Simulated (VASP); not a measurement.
## CdSe (Cadmoselite) with PBE + D3(BJ): from relaxation to properties

Aim: relax CdSe (Cadmoselite) with PBE + D3(BJ), compute its properties on that cell and hold them against experiment. The steps: full relaxation (PBE + D3(BJ)), second relaxation, single point with fields (PBE + D3(BJ)), band structure (PBE + D3(BJ)), density of states (PBE + D3(BJ)), vibrations at Γ (PBE + D3(BJ)), optical spectrum (PBE + D3(BJ)), band structure (PBE + D3(BJ) + SOC), bands along the symmetry lines (HSE06) and bands along the symmetry lines (TB-mBJ). The start is a cell from a database of measured crystal structures.

Method: PBE with D3(BJ); plane waves and PAW (Cd, Se), in the first sound run; inputs show where later runs differ, in VASP 6.6.1.

**Measured values to reproduce.**

For CdSe, wurtzite (bulk CdSe powder, reprocessed earlier synchrotron data), “PDFgetX3: A rapid and highly automatable program for processing powder diffraction data into total scattering pair distribution functions” (2012, arxiv:1211.7126) gives, by X-ray total scattering PDF refinement: lattice constant a (hexagonal a, PDFgetX3 refinement) 4.2996 Å [bulk sample; PDF refinement value without reported uncertainty; measurement temperature …]; lattice constant c (hexagonal c, PDFgetX3 refinement) 7.0113 Å [bulk sample; PDF refinement value without reported uncertainty; measurement temperature …].

Most raw output is cut from this account.

### 1. The starting structure

Before any relaxation, the start is as follows. It takes space group P6_3mc (No. 186, hexagonal). Conventional cell: a = 4.299 Å, b = 4.299 Å, c = 7.010 Å, α = 90.00°, β = 90.00°, γ = 120.00°. Nearest to Cd lie 4 Se at 2.63 to 2.64 Å. Nearest to Se lie 4 Cd at 2.63 to 2.64 Å. Farther neighbours and most contacts between anions are not listed.

### 2. Full relaxation (PBE + D3(BJ))

The start need not lie at this functional's minimum. ISIF = 3 frees volume, shape and positions, and EDIFFG sets the threshold on forces and stress at which the search stops. PBE, the usual starting point, adds the gradient of the density. A dispersion term adds the long-range attraction that semilocal functionals lack. D3 with Becke-Johnson damping keeps a finite attraction at short range.

INCAR

```
SYSTEM = CdSe
PREC = Accurate
ENCUT = 400
EDIFF = 1E-06
NELM = 100
ISMEAR = 0
SIGMA = 0.05
LREAL = .FALSE.
ALGO = Normal
GGA = PE
IVDW = 12
NBANDS = 24
LORBIT = 11
LWAVE = .FALSE.
LCHARG = .FALSE.
KPAR = 4
IBRION = 2
NSW = 60
ISIF = 3
EDIFFG = -0.01
```

POSCAR

```
CdSe
1.0
    4.2990000000      0.0000000000      0.0000000000
   -2.1495000000      3.7230432109      0.0000000000
    0.0000000000      0.0000000000      7.0100000000
Cd Se
2 2
Direct
    0.3333333333      0.6666666667      0.0000000000
    0.6666666667      0.3333333333      0.5000000000
    0.3333333333      0.6666666667      0.3767900000
    0.6666666667      0.3333333333      0.8767900000
```

KPOINTS

```
Automatic mesh
0
Gamma
6 6 3
0 0 0
```

The projector-augmented-wave data sets are Cd and Se (PBE family, release 64).

On the command line:

```sh
mpirun -np 4 vasp_std
```

The job ended after 33 s (4 MPI ranks of AMD EPYC 7R43, shared host; peak memory 0.69 GiB).

The gap is read on the k-mesh alone, so it is an upper bound where the band edges lie off the mesh. The run keeps the 12 symmetry operations of its start, so it cannot find a distortion of lower symmetry.

Step by step:

| step | energy less that of the first step (eV) | largest force (eV/Å) | pressure (GPa) | volume (Å³) |
| --- | --- | --- | --- | --- |
| 1 | 0.0000 | 0.0383 | 0.89 | 112.20 |
| 2 | -0.0046 | 0.0076 | -0.30 | 114.74 |
| 3 | -0.0053 | 0.0151 | -0.01 | 114.07 |
| 4 | -0.0053 | 0.0156 | 0.00 | 114.03 |
| 5 | -0.0053 | 0.0113 | 0.01 | 114.03 |
| 6 | -0.0054 | 0.0018 | 0.02 | 114.01 |
| 7 | -0.0054 | 0.0053 | 0.03 | 114.00 |
| 8 | -0.0054 | 0.0036 | 0.00 | 114.03 |

| conventional cell, symmetrised | before | after | change |
| --- | --- | --- | --- |
| a (Å) | 4.299 | 4.320 | +0.5 % |
| b (Å) | 4.299 | 4.320 | +0.5 % |
| c (Å) | 7.010 | 7.055 | +0.6 % |
| volume (Å³/atom) | 28.05 | 28.51 | +1.6 % |

The relaxed structure:

```
Cd Se
1.0
     4.32026    0.00000    0.00000
    -2.16013    3.74145    0.00000
     0.00000    0.00000    7.05482
Cd Se
2 2
Direct
  0.33333 0.66667 0.00074
  0.66667 0.33333 0.50074
  0.33333 0.66667 0.37605
  0.66667 0.33333 0.87605
```

A gap read on the k-mesh alone can miss the band edges.

This step gave:

| Property | Result |
| --- | --- |
| electrons | 36 |
| bands | 24 |
| irreducible k-points | 14 |
| symmetry operations | 12 |
| free energy (TOTEN) | -12.19 eV |
| Fermi energy | 1.080 eV |
| pressure | -0.002389 GPa |
| metallic | no |
| valence top at k | 0, 0, 0 |
| conduction bottom at k | 0, 0, 0 |
| least direct gap at k | 0, 0, 0 |
| SCF cycles over all ionic steps | 52 |
| gap on the k-mesh | 0.6307 eV |
| least direct gap on the k-mesh | 0.6307 eV |

It ends with a largest force of 0.004 eV/Å and a pressure of 0.00 GPa. The volume lies +1.6 % from that of the database's start.

### 3. Second relaxation

The basis stayed that of the start cell while the cell moved. A rerun from the cell reached resets it; the error of the finite cutoff stays.

INCAR is that of step 2.

POSCAR

```
CdSe
1.0
    4.3202552072      0.0000000000      0.0000000000
   -2.1601276036      3.7414507603      0.0000000000
    0.0000000000      0.0000000000      7.0548154765
Cd Se
2 2
Direct
    0.3333333333      0.6666666667      0.0007434535
    0.6666666667      0.3333333333      0.5007434535
    0.3333333333      0.6666666667      0.3760465465
    0.6666666667      0.3333333333      0.8760465465
```

KPOINTS is that of step 2.

On the command line:

```sh
mpirun -np 4 vasp_std
```

Run time: 12 s. Hardware: 4 MPI ranks; peak memory 0.66 GiB.

Little changed from the start: no atom moved by 0.005 Å and no cell edge by 0.1 %.

This step gave:

```yaml
free_energy_toten: -12.20 eV
fermi_energy: 1.074 eV
pressure: -0.008215 GPa
scf_cycles_over_all_ionic_steps: 19
gap_on_the_k_mesh: 0.6292 eV
least_direct_gap_on_the_k_mesh: 0.6292 eV
```

It ends with a largest force of 0.003 eV/Å and a pressure of -0.01 GPa. The volume moved by only 0.05 %, so the volume is settled.

### 4. Single point with fields (PBE + D3(BJ))

The relaxed cell gets a fresh self-consistent run, on a basis set for its own volume, to fix the density and to check the remaining stress.

INCAR, as its differences from that of step 3:

```diff
@@ -14,7 +14,5 @@
 LWAVE = .FALSE.
-LCHARG = .FALSE.
-KPAR = 4
-IBRION = 2
-NSW = 60
-ISIF = 3
-EDIFFG = -0.01
+LCHARG = .TRUE.
+ISIF = 2
+LELF = .TRUE.
+LVHAR = .TRUE.
```

POSCAR

```
CdSe
1.0
    4.3200884141      0.0000000000      0.0000000000
   -2.1600442071      3.7413063133      0.0000000000
    0.0000000000      0.0000000000      7.0588829386
Cd Se
2 2
Direct
    0.3333333333      0.6666666667      0.0007183513
    0.6666666667      0.3333333333      0.5007183513
    0.3333333333      0.6666666667      0.3760716487
    0.6666666667      0.3333333333      0.8760716487
```

KPOINTS is that of step 3.

On the command line:

```sh
mpirun -np 4 vasp_std
```

Run time: 8.4 s. Hardware: 4 MPI ranks; peak memory 0.44 GiB; 31 s of CPU time.

Numbers from this step:

- SCF cycles: 14
- pressure: -0.005814 GPa
- gap on the k-mesh: 0.6293 eV
- least direct gap on the k-mesh: 0.6293 eV

Valence electrons inside each PAW sphere by angular momentum. Sphere charges, by row:

| atom | s (e) | p (e) | d (e) | tot (e) |
| --- | --- | --- | --- | --- |
| Cd1 | 0.441 | 0.307 | 9.552 | 10.3 |
| Cd2 | 0.441 | 0.307 | 9.552 | 10.3 |
| Se3 | 1.443 | 2.393 | 0.021 | 3.857 |
| Se4 | 1.443 | 2.393 | 0.021 | 3.857 |

Valence density in the ac plane at fractional y = 0.333, with atoms of Cd and Se within 0.2 Å of it. It is the smooth field of the valence electrons, not physical close to the nuclei.

Ten steps, logarithmic in the rise over the least value, from '_' (-0.1 e/Å³) to '@' (8.9 e/Å³), each cell a mean:
```
--::::::::--====++++++++==--
--::::::::--==++==--==++==--
::::::::::--==++==__--++==--
::::::::::--==++======++==--
::::..::::::--==++++++====--
::......::::----========--::
::........::::----==----::::
::........::::--======--::::
::::..::::::--==**##**++--::
::::::::::::==**%%@@%%##==--
::::::::::--==##@@@@@@%%++--
------------==##%%@@@@##++--
--------------++######**==--
----------------==++====----
::------::::::::::----::::::
::::::::::::::::::::::::::::
::::::::::::::............::
::::::::::::................
::::::::::::..............::
::::::::::::::::::::::::::::
::::::::::::::::--------::::
::::--::::::----========----
```
Columns run along a (4.3 Å), rows up along c (7.1 Å). Atoms in or near the plane, at fractional coordinates: Cd at (0.67, 0.50), Se at (0.67, 0.88).

ELF in the ac plane at fractional y = 0.333, with atoms of Cd and Se within 0.2 Å of it. It is the smooth field of the valence electrons, not physical close to the nuclei.

Values, 22 rows by 14 columns, each cell a mean:
```
0.26 0.17 0.17 0.17 0.22 0.49 0.75 0.85 0.83 0.79 0.82 0.85 0.80 0.60
0.34 0.18 0.15 0.17 0.28 0.60 0.82 0.85 0.74 0.61 0.69 0.83 0.84 0.71
0.41 0.19 0.12 0.16 0.33 0.66 0.83 0.82 0.66 0.46 0.58 0.79 0.84 0.75
0.40 0.16 0.08 0.13 0.32 0.64 0.80 0.83 0.76 0.67 0.73 0.82 0.82 0.72
0.32 0.12 0.05 0.09 0.25 0.55 0.74 0.83 0.85 0.85 0.85 0.84 0.78 0.63
0.19 0.06 0.02 0.04 0.14 0.37 0.58 0.74 0.81 0.84 0.82 0.77 0.64 0.45
0.09 0.03 0.02 0.02 0.07 0.18 0.29 0.40 0.44 0.45 0.44 0.41 0.33 0.22
0.07 0.04 0.02 0.03 0.06 0.12 0.17 0.19 0.20 0.21 0.21 0.19 0.18 0.14
0.11 0.09 0.09 0.09 0.10 0.14 0.18 0.25 0.23 0.18 0.21 0.25 0.21 0.16
0.17 0.20 0.24 0.22 0.18 0.17 0.23 0.23 0.09 0.03 0.06 0.19 0.25 0.18
0.23 0.35 0.44 0.39 0.28 0.19 0.24 0.17 0.03 0.00 0.01 0.12 0.25 0.19
0.35 0.54 0.62 0.57 0.42 0.23 0.22 0.19 0.05 0.01 0.03 0.15 0.23 0.19
0.46 0.64 0.69 0.66 0.53 0.30 0.19 0.24 0.19 0.13 0.17 0.24 0.20 0.22
0.53 0.67 0.70 0.68 0.58 0.36 0.21 0.20 0.26 0.28 0.27 0.22 0.18 0.28
0.52 0.62 0.66 0.64 0.56 0.37 0.22 0.16 0.18 0.20 0.19 0.16 0.18 0.29
0.42 0.53 0.57 0.54 0.46 0.30 0.17 0.11 0.11 0.12 0.12 0.10 0.14 0.24
0.26 0.36 0.40 0.38 0.29 0.17 0.09 0.05 0.04 0.04 0.04 0.04 0.07 0.13
0.13 0.18 0.20 0.19 0.14 0.08 0.04 0.03 0.02 0.02 0.02 0.02 0.03 0.06
0.09 0.12 0.13 0.12 0.10 0.07 0.05 0.06 0.07 0.08 0.08 0.06 0.05 0.06
0.12 0.15 0.16 0.15 0.13 0.12 0.15 0.25 0.33 0.37 0.35 0.28 0.18 0.12
0.16 0.17 0.19 0.18 0.16 0.21 0.35 0.56 0.64 0.67 0.65 0.59 0.42 0.24
0.19 0.17 0.19 0.18 0.18 0.32 0.57 0.76 0.80 0.81 0.81 0.78 0.65 0.40
```
Columns run along a (4.3 Å), rows up along c (7.1 Å). Atoms in or near the plane, at fractional coordinates: Cd at (0.67, 0.50), Se at (0.67, 0.88).

Electrostatic potential energy in the ac plane at fractional y = 0.333, with atoms of Cd and Se within 0.2 Å of it. With pseudopotentials it is smooth inside the atoms' cores, unlike the true potential.

Values in eV, 22 rows by 14 columns, each cell a mean:
```
  1   0  -1   0   1   1  -2 -17 -35 -42 -38 -23  -4   0
  2   1   1   1   2   0  -6 -34 -41 -34 -40 -39 -13  -1
  2   3   2   2   2   0  -9 -39 -38 -19 -32 -42 -17  -1
  3   4   4   4   3   1  -5 -32 -42 -38 -41 -38 -11   0
  4   4   4   4   4   3  -1 -13 -30 -38 -34 -19  -3   2
  4   4   4   4   4   4   2  -1  -5  -9  -7  -2   1   3
  4   4   4   4   4   4   3   1  -1  -2  -2   0   2   3
  4   4   4   4   4   3   1  -2  -5  -7  -6  -3   0   2
  3   4   4   4   3   1  -2  -8 -11 -12 -11  -9  -4   1
  2   4   4   4   3   0  -6 -11 -13 -14 -13 -12  -8  -2
  2   3   3   3   2  -1  -7 -12 -14 -14 -14 -13  -9  -3
  2   2   2   2   2  -1  -7 -12 -13 -14 -14 -12  -9  -2
  2   2   1   1   2   0  -4 -10 -12 -13 -12 -10  -6  -1
  2   1   1   1   2   2   0  -4  -8  -9  -9  -6  -1   1
  3   2   1   2   2   3   2   1  -1  -2  -1   0   2   3
  3   3   3   3   3   4   4   3   3   2   2   3   3   4
  4   4   4   4   4   4   4   4   4   4   4   4   4   4
  4   4   4   4   4   4   4   4   4   4   4   4   4   4
  3   3   3   3   3   4   4   4   4   4   4   4   4   4
  3   2   1   2   2   3   4   4   4   4   4   4   4   3
  2   1   0   0   1   2   3   2   1   0   1   2   3   3
  1   0  -1  -1   1   2   1  -1  -6 -11  -8  -2   1   2
```
Columns run along a (4.3 Å; values clipped at the 3rd and 97th percentile), rows up along c (7.1 Å). Atoms in or near the plane, at fractional coordinates: Cd at (0.67, 0.50), Se at (0.67, 0.88).

In this run the pressure is -0.01 GPa, small enough to go on.

### 5. Band structure (PBE + D3(BJ))

The mesh alone shows little of the dispersion and can miss band extrema, so KPOINTS_OPT adds a path through the symmetry points after the self-consistent cycle.

INCAR

```
SYSTEM = CdSe
PREC = Accurate
ENCUT = 400
EDIFF = 1E-06
NELM = 100
ISMEAR = 0
SIGMA = 0.05
LREAL = .FALSE.
ALGO = Normal
GGA = PE
IVDW = 12
NBANDS = 32
LORBIT = 11
LWAVE = .FALSE.
LCHARG = .FALSE.
KPAR = 4
```

POSCAR is that of step 4.

KPOINTS is that of step 4.

KPOINTS_OPT

```
Line mode
16
Line-mode
Reciprocal
  0.00000000   0.00000000   0.00000000 GAMMA
  0.50000000   0.00000000   0.00000000 M

  0.50000000   0.00000000   0.00000000 M
  0.33333333   0.33333333   0.00000000 K

  0.33333333   0.33333333   0.00000000 K
  0.00000000   0.00000000   0.00000000 GAMMA

  0.00000000   0.00000000   0.00000000 GAMMA
  0.00000000   0.00000000   0.50000000 A

  0.00000000   0.00000000   0.50000000 A
  0.50000000   0.00000000   0.50000000 L

  0.50000000   0.00000000   0.50000000 L
  0.33333333   0.33333333   0.50000000 H

  0.33333333   0.33333333   0.50000000 H
  0.00000000   0.00000000   0.50000000 A

  0.50000000   0.00000000   0.50000000 L
  0.50000000   0.00000000   0.00000000 M

  0.33333333   0.33333333   0.00000000 K
  0.33333333   0.33333333   0.50000000 H
```

On the command line:

```sh
mpirun -np 4 vasp_std
```

It took 51 s on 4 MPI ranks; peak memory 0.81 GiB.

Spin-orbit coupling is off here; it would split degenerate levels, and it lifts a valence top of Se p states by about 0.1 eV.

Numbers from this step:

| Property | Result |
| --- | --- |
| bands | 32 |
| Fermi energy | 1.072 eV |
| pressure | 3.24e-4 GPa |
| least gap on mesh and path | 0.6291 eV |
| least direct gap on mesh and path | 0.6292 eV |

Electronic bands along the path, in eV, zero at the valence-band top; v1 is the highest filled band, c1 the lowest empty one:

| point | v4 | v3 | v2 | v1 | c1 | c2 | c3 | c4 |
| --- | --- | --- | --- | --- | --- | --- | --- | --- |
| Γ | -0.74 | -0.05 | 0.00 | 0.00 | 0.63 | 2.19 | 5.86 | 5.86 |
| 0.53 of the way | -2.23 | -1.38 | -0.57 | -0.42 | 2.65 | 3.48 | 5.14 | 5.84 |
| M | -2.61 | -1.81 | -1.31 | -0.74 | 3.18 | 3.33 | 4.76 | 6.08 |
| 0.47 of the way | -2.62 | -2.12 | -1.42 | -1.19 | 3.81 | 4.14 | 4.57 | 6.07 |
| K | -2.98 | -1.84 | -1.84 | -1.65 | 4.24 | 4.72 | 4.72 | 7.00 |
| 0.53 of the way | -2.36 | -1.54 | -0.60 | -0.56 | 2.83 | 3.95 | 5.08 | 5.52 |
| Γ | -0.74 | -0.05 | 0.00 | 0.00 | 0.63 | 2.19 | 5.86 | 5.86 |
| 0.47 of the way | -0.66 | -0.66 | -0.10 | -0.10 | 1.61 | 2.27 | 5.74 | 5.94 |
| A | -0.39 | -0.39 | -0.39 | -0.39 | 2.35 | 2.35 | 5.83 | 5.83 |
| 0.53 of the way | -1.37 | -1.37 | -0.93 | -0.93 | 3.32 | 3.32 | 4.99 | 4.99 |
| L | -1.34 | -1.34 | -1.32 | -1.32 | 2.92 | 2.92 | 4.84 | 4.84 |
| 0.47 of the way | -1.90 | -1.90 | -1.17 | -1.17 | 3.38 | 3.38 | 5.22 | 5.22 |
| H | -2.38 | -2.38 | -1.11 | -1.11 | 3.72 | 3.72 | 5.80 | 5.80 |
| 0.53 of the way | -1.33 | -1.33 | -1.12 | -1.12 | 3.64 | 3.64 | 4.95 | 4.95 |
| A | -0.39 | -0.39 | -0.39 | -0.39 | 2.35 | 2.35 | 5.83 | 5.83 |
| jump to L | -1.34 | -1.34 | -1.32 | -1.32 | 2.92 | 2.92 | 4.84 | 4.84 |
| 0.47 of the way | -2.09 | -1.65 | -1.11 | -0.94 | 2.75 | 3.35 | 5.12 | 5.16 |
| M | -2.61 | -1.81 | -1.31 | -0.74 | 3.18 | 3.33 | 4.76 | 6.08 |
| jump to K | -2.98 | -1.84 | -1.84 | -1.65 | 4.24 | 4.72 | 4.72 | 7.00 |
| 0.53 of the way | -2.80 | -1.91 | -1.44 | -1.44 | 4.19 | 4.19 | 4.76 | 6.38 |
| H | -2.38 | -2.38 | -1.11 | -1.11 | 3.72 | 3.72 | 5.80 | 5.80 |

Of the projections kept (Cd, Se), the largest for each band there; the rest of the weight can lie on other orbitals:

| point | v4 | v3 | v2 | v1 | c1 | c2 | c3 | c4 |
| --- | --- | --- | --- | --- | --- | --- | --- | --- |
| Γ | Se 0.80 | Se 0.82 | Se 0.82 | Se 0.82 | Cd 0.59 | Cd 0.67 | Cd 0.76 | Cd 0.76 |
| M | Se 0.74 | Se 0.80 | Se 0.77 | Se 0.80 | Cd 0.53 | Cd 0.68 | Se 0.57 | Se 0.62 |
| K | Se 0.78 | Se 0.76 | Se 0.76 | Se 0.76 | Cd 0.64 | Se 0.57 | Se 0.57 | Se 0.78 |
| Γ | Se 0.80 | Se 0.82 | Se 0.82 | Se 0.82 | Cd 0.59 | Cd 0.67 | Cd 0.76 | Cd 0.76 |
| A | Se 0.81 | Se 0.81 | Se 0.81 | Se 0.81 | Cd 0.53 | Cd 0.53 | Se 0.58 | Se 0.58 |
| L | Se 0.78 | Se 0.78 | Se 0.80 | Se 0.80 | Cd 0.64 | Cd 0.64 | Cd 0.62 | Cd 0.62 |

The path finds the gap of the mesh within 0.02 eV, so the mesh comes close to both band edges.

### 6. Density of states (PBE + D3(BJ))

A density of states needs more k-points than a total energy; ISMEAR = -5 takes tetrahedra, and LORBIT projects the states on the PAW spheres. The mesh is finer than in the run before.

INCAR, as its differences from that of step 5:

```diff
@@ -5,3 +5,3 @@
 NELM = 100
-ISMEAR = 0
+ISMEAR = -5
 SIGMA = 0.05
@@ -16 +16,2 @@
 KPAR = 4
+NEDOS = 2001
```

POSCAR is that of step 5.

KPOINTS

```
Automatic mesh
0
Gamma
9 9 5
0 0 0
```

On the command line:

```sh
mpirun -np 4 vasp_std
```

Elapsed: 21 s, on 4 MPI ranks; peak memory 0.84 GiB.

This step gave:

```yaml
irreducible_k_points: 36
fermi_energy: 0.8403 eV
pressure: -0.007465 GPa
gap_on_the_k_mesh: 0.6306 eV
least_direct_gap_on_the_k_mesh: 0.6306 eV
```

The density of states has structure finer than the step of the table below, so its rows give means over 1 eV, whole bins alone (the curve runs from -12.0 to 6.44 eV). Peaks (eV: height): total -7.7: 46.4, -7.5: 59.5, -4.0: 7.77, 5.1: 7.15; Se p -7.8: 1.11, -4.0: 2.10, -1.9: 1.61, -1.1: 3.30; Cd s -4.0: 1.65, 3.5: 0.720, 5.1: 0.496; Cd p -1.1: 0.436, 3.5: 0.184, 5.1: 0.688, 6.4: 1.07; Cd d -7.7: 42.1, -7.5: 56.2.

States under -12.0 eV and over 6.4 eV are left out. The density of states by energy, zero at the valence-band top; means over each step; values in states/eV/cell:

| energy (eV) | total | Se p | Cd s | Cd p | Cd d |
| --- | --- | --- | --- | --- | --- |
| -9 | 0 | 0 | 0 | 0 | 0 |
| -8 | 15.0 | 0.208 | 0.0125 | 0.00661 | 13.8 |
| -7 | 4.95 | 0.0173 | 0.0144 | 0.00534 | 4.51 |
| -6 | 0 | 0 | 0 | 0 | 0 |
| -5 | 0 | 0 | 0 | 0 | 0 |
| -4 | 2.64 | 0.710 | 0.532 | 0.0329 | 0.0820 |
| -3 | 1.28 | 0.376 | 0.158 | 0.0432 | 0.0690 |
| -2 | 3.06 | 1.17 | 0.0789 | 0.200 | 0.137 |
| -1 | 4.44 | 2.02 | 0.0261 | 0.261 | 0.267 |
| 0 | 0.536 | 0.273 | 4.4e-4 | 0.0204 | 0.0444 |
| 1 | 0.0146 | 0.00227 | 0.00315 | 1.5e-4 | 1.2e-4 |
| 2 | 0.210 | 0.0405 | 0.0405 | 0.00580 | 0.00232 |
| 3 | 1.94 | 0.263 | 0.383 | 0.0965 | 0.0223 |
| 4 | 1.78 | 0.271 | 0.361 | 0.0826 | 0.0314 |
| 5 | 2.99 | 0.371 | 0.208 | 0.276 | 0.0914 |

The gap on this mesh is 0.63 eV. In the top eV of the valence band the largest shares in the PAW spheres are Se p 48 %, Cd d 7 % and Cd p 5 %. The rest lies in smaller channels or between the spheres.

### 7. Vibrations at Γ (PBE + D3(BJ))

Zone-centre modes test whether the atoms sit at a minimum within this cell. IBRION = 6 takes the force constants from differences of forces between displaced cells, so the forces must be tight.

INCAR

```
SYSTEM = CdSe
PREC = Accurate
ENCUT = 400
EDIFF = 1E-08
NELM = 100
ISMEAR = 0
SIGMA = 0.05
LREAL = .FALSE.
ALGO = Normal
GGA = PE
IVDW = 12
NBANDS = 24
LORBIT = 11
LWAVE = .FALSE.
LCHARG = .FALSE.
KPAR = 4
IBRION = 6
NFREE = 2
POTIM = 0.015
ISIF = 2
NSW = 1
```

POSCAR is that of step 6.

KPOINTS

```
Automatic mesh
0
Gamma
6 6 3
0 0 0
```

On the command line:

```sh
mpirun -np 4 vasp_std
```

Wall time 1.7 min (4 MPI ranks); peak memory 1.2 GiB.

The last energy, forces, stress and levels in OUTCAR belong to the last displaced cell, not to the cell of POSCAR.

Numbers from this step:

```
bands                     : 24
irreducible k-points      : 14
pressure of the cell      : 0.002655 GPa
largest force of the cell : 0.002733 eV/Å
```

Transverse limit, no LO-TO splitting. Modes at Γ, with each element's share of the kinetic energy:

| mode | frequency (cm⁻¹) | symmetry | Cd % | Se % |
| --- | --- | --- | --- | --- |
| 1 | 0.0 | acoustic | 59 | 41 |
| 2 | 0.0 | acoustic | 59 | 41 |
| 3 | 0.0 | acoustic | 59 | 41 |
| 4 | 29.2 | E2 | 65 | 35 |
| 5 | 29.2 | E2 | 65 | 35 |
| 6 | 121.8 | B | 84 | 16 |
| 7 | 167.3 | A1 | 41 | 59 |
| 8 | 171.0 | E1 | 41 | 59 |
| 9 | 171.0 | E1 | 41 | 59 |
| 10 | 174.8 | E2 | 35 | 65 |
| 11 | 174.8 | E2 | 35 | 65 |
| 12 | 187.3 | B | 16 | 84 |

Displacements in mode 5 (29.2 cm⁻¹), the largest set to 1:
```
Cd1  0.25 -1.00  0.00
Cd2 -0.25  1.00  0.00
Se3 -0.22  0.88  0.00
Se4  0.22 -0.88  0.00
```

Displacements in mode 11 (174.8 cm⁻¹), the largest set to 1:
```
Cd1 -0.15  0.62  0.00
Cd2  0.15 -0.62  0.00
Se3 -0.25  1.00  0.00
Se4  0.25 -1.00  0.00
```

The three acoustic modes come out at zero, and all others are real. By the characters of their eigenvectors the optical modes sort into (cm⁻¹) Raman active: E2 29, A1 167, E1 171, E2 175; infrared active: A1 167, E1 171; silent: B 122, B 187. B labels carry no number here, since it depends on the setting of the axes.

(Continued in part 2 of 2.)

[Lines on the potential files, build, host, timing and source positions are cut from VASP's logs without a mark.]

[Logs are printed without paths, hosts, clocks, repeated set-up lines and the standing remarks that a program may print on its own settings, such as how far it seeks lower states.]

[Hosts, paths, dates, database ids (printed as entryN), source tags and the programs' standing remarks are cut or masked in the printed files.]

[A measured line is paired with the nearest computed mode of its activity, which favours agreement.]

[In band tables of VASP the shares of atoms and orbitals are scaled to a sum of 1 inside the atoms' spheres.]
